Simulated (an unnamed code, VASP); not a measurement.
# Ge3N4 in two plane-wave programs

One calculation is typed for both programs; each brings its own data sets and cutoff. How far apart do they land? The structure shown is the end of the VASP relaxation below.

Program: the unnamed code. Level of theory: plane waves, with VASP 6.6.1 beside it; single point at PBE and single point at PBEsol. Results are calculated unless marked as measured.

## Step 1: The starting structure

The structure is hexagonal, space group P6_3/m (No. 176). Conventional cell: a = 8.051 Å, b = 8.051 Å, c = 3.084 Å, α = 90.00°, β = 90.00°, γ = 120.00°. Ge has 4 N at 1.84 to 1.85 Å nearest. N has 3 Ge at 1.84 to 1.85 Å nearest. Nearest to N lie 3 Ge at 1.84 Å. Farther neighbours and most contacts between anions are not listed.

As a file:

```cif
data_structure
_symmetry_space_group_name_H-M 'P 1'
_symmetry_Int_Tables_number 1
_cell_length_a 8.0509
_cell_length_b 8.0509
_cell_length_c 3.0835
_cell_angle_alpha 90.000
_cell_angle_beta 90.000
_cell_angle_gamma 120.000
_cell_volume 173.09
loop_
_atom_site_label
_atom_site_type_symbol
_atom_site_fract_x
_atom_site_fract_y
_atom_site_fract_z
_atom_site_occupancy
Ge1 Ge 0.16886 0.76241 0.25000 1
Ge2 Ge 0.40646 0.16886 0.75000 1
Ge3 Ge 0.76241 0.59354 0.75000 1
Ge4 Ge 0.23759 0.40646 0.25000 1
Ge5 Ge 0.59354 0.83114 0.25000 1
Ge6 Ge 0.83114 0.23759 0.75000 1
N7 N 0.30438 0.32978 0.75000 1
N8 N 0.32978 0.02540 0.25000 1
N9 N 0.02540 0.69562 0.75000 1
N10 N 0.97460 0.30438 0.25000 1
N11 N 0.69562 0.67022 0.25000 1
N12 N 0.67022 0.97460 0.75000 1
N13 N 0.33333 0.66667 0.25000 1
N14 N 0.66667 0.33333 0.75000 1
```

## Step 2: VASP: relaxation, PBE

This run makes the geometry at which the two programs are then compared.

Lines of VASP's logs that name or quote its potential files are left out.

INCAR reads:

```
SYSTEM = Ge3N4
PREC = Accurate
ENCUT = 520
EDIFF = 1E-06
NELM = 100
ISMEAR = 0
SIGMA = 0.05
LREAL = .FALSE.
ALGO = Normal
GGA = PE
NBANDS = 76
LWAVE = .FALSE.
LCHARG = .FALSE.
KPAR = 8
IBRION = 2
NSW = 60
ISIF = 2
EDIFFG = -0.01
```

POSCAR reads:

```
Ge3N4
1.0
    8.0509314886      0.0000000000      0.0000000000
   -4.0254657443      6.9723111933      0.0000000000
    0.0000000000      0.0000000000      3.0835213900
Ge N
6 8
Direct
    0.1708517000      0.7645155000      0.2500000000
    0.4063362000      0.1708517000      0.7500000000
    0.7645155000      0.5936638000      0.7500000000
    0.2354845000      0.4063362000      0.2500000000
    0.5936638000      0.8291483000      0.2500000000
    0.8291483000      0.2354845000      0.7500000000
    0.3030853800      0.3303684000      0.7500000000
    0.3303684000      0.0272830200      0.2500000000
    0.0272830200      0.6969146200      0.7500000000
    0.9727169800      0.3030853800      0.2500000000
    0.6969146200      0.6696316000      0.2500000000
    0.6696316000      0.9727169800      0.7500000000
    0.3333333333      0.6666666667      0.2500000000
    0.6666666667      0.3333333333      0.7500000000
```

KPOINTS reads:

```
Automatic mesh
0
Gamma
4 4 7
0 0 0
```

The projector-augmented-wave data sets are Ge_d and N (PBE family, release 64).

The run is started by

```console
mpirun -np 8 vasp_std
```

Numbers of over 12 decimals in the logs are rounded to 6 here.

The log of the run:

```text
[banner, memory and clock lines left out]
running    8 mpi-ranks, on    1 nodes
 distrk:  each k-point on    1 cores,    8 groups
 distr:  one band on    1 cores,    1 groups

 POSCAR found type information on POSCAR GeN
 POSCAR found :  2 types and      14 ions
|                                                                             |
|           W    W    AA    RRRRR   N    N  II  N    N   GGGG   !!!           |
|           W    W   A  A   R    R  NN   N  II  NN   N  G    G  !!!           |
|           W    W  A    A  R    R  N N  N  II  N N  N  G       !!!           |
|           W WW W  AAAAAA  RRRRR   N  N N  II  N  N N  G  GGG   !            |
|           WW  WW  A    A  R   R   N   NN  II  N   NN  G    G                |
|           W    W  A    A  R    R  N    N  II  N    N   GGGG   !!!           |
|                                                                             |
|     For optimal performance we recommend to set                             |
|       NCORE = 2 up to number-of-cores-per-socket                            |
|     NCORE specifies how many cores store one orbital (NPAR=cpu/NCORE).      |
|     This setting can greatly improve the performance of VASP for DFT.       |
|     The default, NCORE=1 might be grossly inefficient on modern             |
|     multi-core architectures or massively parallel machines. Do your        |
|     Unfortunately you need to use the default for GW and RPA                |
|     calculations (for HF NCORE is supported but not extensively tested      |
|     yet).                                                                   |
|                                                                             |

 LDA part: xc-table for (Slater+PW92), standard interpolation
 POSCAR, INCAR and KPOINTS ok, starting setup
 FFT: planning ... GRIDC
 FFT: planning ... GRID_SOFT
 FFT: planning ... GRID
 WAVECAR not read
 entering main loop
       N       E                     dE             d eps       ncg     rms          rms(c)
DAV:   1     0.196970184467E+04    0.19697E+04   -0.52123E+04  3352   0.431E+03
DAV:   2     0.380495929216E+03   -0.15892E+04   -0.14987E+04  2432   0.120E+03
DAV:   3    -0.593548359824E+02   -0.43985E+03   -0.42021E+03  2680   0.307E+02
DAV:   4    -0.107995260157E+03   -0.48640E+02   -0.47754E+02  2852   0.116E+02
DAV:   5    -0.110291769887E+03   -0.22965E+01   -0.22788E+01  3032   0.246E+01    0.237E+01
DAV:   6    -0.940369992714E+02    0.16255E+02   -0.53323E+01  3660   0.532E+01    0.842E+00
DAV:   7    -0.942764610233E+02   -0.23946E+00   -0.57745E+00  2848   0.923E+00    0.539E+00
DAV:   8    -0.942174668752E+02    0.58994E-01   -0.49639E-01  3400   0.720E+00    0.115E+00
DAV:   9    -0.941992397295E+02    0.18227E-01   -0.12704E-01  3480   0.289E+00    0.301E-01
DAV:  10    -0.942016154959E+02   -0.23758E-02   -0.12558E-02  3104   0.781E-01    0.161E-01
DAV:  11    -0.942024596743E+02   -0.84418E-03   -0.21960E-03  2784   0.348E-01    0.299E-02
DAV:  12    -0.942024660742E+02   -0.63999E-05   -0.10507E-04  3328   0.843E-02    0.139E-02
DAV:  13    -0.942024905351E+02   -0.24461E-04   -0.29354E-05  2784   0.351E-02    0.623E-03
DAV:  14    -0.942024942239E+02   -0.36888E-05   -0.99259E-06  2616   0.143E-02    0.409E-03
DAV:  15    -0.942024942048E+02    0.19096E-07   -0.20878E-06  1928   0.142E-02
   1 F= -.94202494E+02 E0= -.94202494E+02  d E =-.942025E+02
[...]
2 F= -.94202968E+02 E0= -.94202968E+02  d E =-.474274E-03
[...]
3 F= -.94202971E+02 E0= -.94202971E+02  d E =-.476960E-03
[...]
4 F= -.94203344E+02 E0= -.94203344E+02  d E =-.373235E-03
[...]
5 F= -.94204231E+02 E0= -.94204231E+02  d E =-.125945E-02
[...]
6 F= -.94204982E+02 E0= -.94204982E+02  d E =-.201107E-02
 curvature:  -4.09 expect dE=-0.442E-02 dE for cont linesearch -0.456E-06
 trial: gam= 0.93264 g(F)=  0.108E-02 g(S)=  0.000E+00 ort = 0.171E-04 (trialstep = 0.742E+00)
 search vector abs. value=  0.338E-02
 bond charge predicted
       N       E                     dE             d eps       ncg     rms          rms(c)
DAV:   1    -0.942046895100E+02    0.29259E-03   -0.38155E-01  3168   0.291E+00    0.637E-02
DAV:   2    -0.942053548764E+02   -0.66537E-03   -0.67843E-03  2896   0.473E-01    0.311E-02
DAV:   3    -0.942053641236E+02   -0.92472E-05   -0.18077E-04  3236   0.744E-02    0.164E-02
DAV:   4    -0.942053647292E+02   -0.60555E-06   -0.12973E-05  2756   0.190E-02    0.506E-03
DAV:   5    -0.942053651935E+02   -0.46431E-06   -0.24486E-06  2128   0.838E-03
   7 F= -.94205365E+02 E0= -.94205365E+02  d E =-.382961E-03
 trial-energy change:   -0.000383  1 .order   -0.000365   -0.000815    0.000085
 step:   0.6787(harm=  0.6718)  dis= 0.00336  next Energy=   -94.205369 (dE=-0.387E-03)
 reached required accuracy - stopping structural energy minimisation
```

OUTCAR, selected parts (step 2):

```text
ion  position               nearest neighbor table
   1  0.171  0.765  0.250-  13 1.83   9 1.84   9 1.84   8 1.85
   2  0.406  0.171  0.750-  14 1.83   8 1.84   8 1.84   7 1.85
   3  0.765  0.594  0.750-  14 1.83  11 1.84  11 1.84   9 1.85
   4  0.235  0.406  0.250-  13 1.83   7 1.84   7 1.84  10 1.85
   5  0.594  0.829  0.250-  13 1.83  12 1.84  12 1.84  11 1.85
   6  0.829  0.235  0.750-  14 1.83  10 1.84  10 1.84  12 1.85
   7  0.303  0.330  0.750-   4 1.84   4 1.84   2 1.85
   8  0.330  0.027  0.250-   2 1.84   2 1.84   1 1.85
   9  0.027  0.697  0.750-   1 1.84   1 1.84   3 1.85
  10  0.973  0.303  0.250-   6 1.84   6 1.84   4 1.85
  11  0.697  0.670  0.250-   3 1.84   3 1.84   5 1.85
  12  0.670  0.973  0.750-   5 1.84   5 1.84   6 1.85
  13  0.333  0.667  0.250-   1 1.83   5 1.83   4 1.83
  14  0.667  0.333  0.750-   6 1.83   2 1.83   3 1.83

  LATTYP: Found a hexagonal cell.
 ALAT       =     8.0509314886
 C/A-ratio  =     0.3830018172

 Subroutine GETGRP returns: Found 12 space group operations
 (whereof  6 operations were pure point group operations)

The static configuration has the point symmetry S_6 .
 The point group associated with its full space group is C_6h.

 Found     16 irreducible k-points:

   k-points           NKPTS =     16   k-points in BZ     NKDIM =     16   number of bands    NBANDS=     76

   dimension x,y,z NGX =    60 NGY =   60 NGZ =   24
   dimension x,y,z NGXF=   120 NGYF=  120 NGZF=   48

   ENCUT  =  520.0 eV  38.22 Ry    6.18 a.u.  14.97 14.97  5.73*2*pi/ulx,y,z

   NELECT =     124.0000    total number of electrons

 k-points in reciprocal lattice and weights: Automatic mesh
   0.00000000  0.00000000  0.00000000       0.009
   0.25000000  0.00000000  0.00000000       0.054
   0.50000000  0.00000000  0.00000000       0.027
   0.25000000  0.25000000  0.00000000       0.054
   0.00000000  0.00000000  0.14285714       0.018
   0.25000000  0.00000000  0.14285714       0.107
   0.50000000  0.00000000  0.14285714       0.054
   0.25000000  0.25000000  0.14285714       0.107
   0.00000000  0.00000000  0.28571429       0.018
[...]
0.50000000  0.00000000  0.42857143       0.054
   0.25000000  0.25000000  0.42857143       0.107

 average (electrostatic) potential at core
       1 -73.9354       2 -73.9354       3 -73.9354       4 -73.9354       5 -73.9354
       6 -73.9354       7 -62.8530       8 -62.8530       9 -62.8530      10 -62.8530
      11 -62.8530      12 -62.8530      13 -62.5684      14 -62.5684

 E-fermi :   5.3085

 k-point     1 :       0.0000    0.0000    0.0000
  band No.  band energies     occupation
    ...
     58       4.2314      2.00000
     59       4.2314      2.00000
     60       4.6534      2.00000
     61       4.8634      2.00000
     62       5.1008      2.00000
     63       7.2471      0.00000
     64       8.5741      0.00000
     65       8.5741      0.00000
     66       8.7705      0.00000
     67       9.0355      0.00000
    ...

 k-point     2 :       0.2500    0.0000    0.0000
  band No.  band energies     occupation
    ...
     58       4.0127      2.00000
     59       4.1508      2.00000
     60       4.6241      2.00000
     61       4.9110      2.00000
     62       5.0845      2.00000
     63       7.8004      0.00000
     64       8.5651      0.00000
     65       8.8376      0.00000
     66       8.8687      0.00000
     67       9.0829      0.00000
    ...

 k-point     3 :       0.5000    0.0000    0.0000
  band No.  band energies     occupation
    ...
     58       3.8829      2.00000
     59       4.0113      2.00000
     60       4.5861      2.00000
     61       4.9816      2.00000
     62       5.0469      2.00000
     63       8.3303      0.00000
     64       8.5608      0.00000
     65       8.9720      0.00000
     66       9.0160      0.00000
     67       9.1870      0.00000
    ...

  Total        4.9175282      4.9175282      5.4063868      0.0000000     -0.0000000      0.0000000
  in kB       45.5184621     45.5184621     50.0435187      0.0000004     -0.0000000      0.0000000
  external PRESSURE =      47.0268143 kB  Pullay stress =       0.0000000 kB

  energy-cutoff  :      520.00
  volume of cell :      173.09
      direct lattice vectors                 reciprocal lattice vectors
     8.050931489  0.000000000  0.000000000     0.124209230  0.071712232  0.000000000
    -4.025465744  6.972311193  0.000000000     0.000000000  0.143424465  0.000000000
     0.000000000  0.000000000  3.083521390     0.000000000  0.000000000  0.324304545

 POSITION                                       TOTAL-FORCE (eV/Angst)
 -----------------------------------------------------------------------------------
     -1.70954      5.31575      0.77088        -0.001923      0.006180      0.000000
      2.59259      1.17737      2.31264        -0.006314      0.001424     -0.000000
      3.74880      4.13838      2.31264         0.004391      0.004756      0.000000
      0.27666      2.83393      0.77088        -0.004391     -0.004756      0.000000
      1.43288      5.79494      0.77088         0.006314     -0.001424     -0.000000
      5.73500      1.65656      2.31264         0.001923     -0.006180      0.000000
      1.12301      2.29930      2.31264         0.006940      0.001568     -0.000000
      2.55276      0.17709      0.77088         0.004828     -0.005226      0.000000
     -2.59572      4.85010      2.31264        -0.002112     -0.006795     -0.000000
      6.62118      2.12221      0.77088         0.002112      0.006795     -0.000000
      2.90245      4.67301      0.77088        -0.006940     -0.001568      0.000000
      1.47270      6.79522      2.31264        -0.004828      0.005226     -0.000000
     -0.00000      4.64821      0.77088         0.000000      0.000000      0.000000
      4.02547      2.32410      2.31264         0.000000      0.000000     -0.000000
 -----------------------------------------------------------------------------------
    total drift:                                0.000000     -0.000000      0.000000

  FREE ENERGIE OF THE ION-ELECTRON SYSTEM (eV)
  ---------------------------------------------------
  free  energy   TOTEN  =       -94.2053651935 eV

  energy  without entropy=      -94.2053651935  energy(sigma->0) =      -94.20536519

 reached required accuracy - stopping structural energy minimisation

[... 3 further parts left out ...]
```

CONTCAR:

```
Ge3N4
   1.00000000000000
     8.0509314885999999    0.0000000000000000    0.0000000000000000
    -4.0254657442999999    6.9723111933000004    0.0000000000000000
     0.0000000000000000    0.0000000000000000    3.0835213900000000
  Ge              N
     6     8
Direct
     0.1688636893172347    0.7624084810683659    0.2500000000000000
     0.4064552082488689    0.1688636893172347    0.7500000000000000
     0.7624084810683659    0.5935447917511312    0.7500000000000000
     0.2375915189316342    0.4064552082488689    0.2500000000000000
     0.5935447917511312    0.8311363106827654    0.2500000000000000
     0.8311363106827654    0.2375915189316342    0.7500000000000000
     0.3043767718035415    0.3297764526787640    0.7500000000000000
     0.3297764526787640    0.0253996808752226    0.2500000000000000
     0.0253996808752226    0.6956232281964584    0.7500000000000000
     0.9746003191247774    0.3043767718035415    0.2500000000000000
     0.6956232281964584    0.6702235473212359    0.2500000000000000
     0.6702235473212359    0.9746003191247774    0.7500000000000000
     0.3333333332999970    0.6666666667000030    0.2500000000000000
     0.6666666667000030    0.3333333332999970    0.7500000000000000
```

The run keeps the 12 symmetry operations of its start, so it cannot find a distortion of lower symmetry.

[end of part 1 of 2]

[Lines on the potential files, build, host, timing and source positions are cut from VASP's logs without a mark.]

[Logs are printed without paths, hosts, clocks, repeated set-up lines and the standing remarks that a program may print on its own settings, such as how far it seeks lower states.]

[Hosts, paths, dates, database ids (printed as entryN), source tags and the programs' standing remarks are cut or masked in the printed files.]
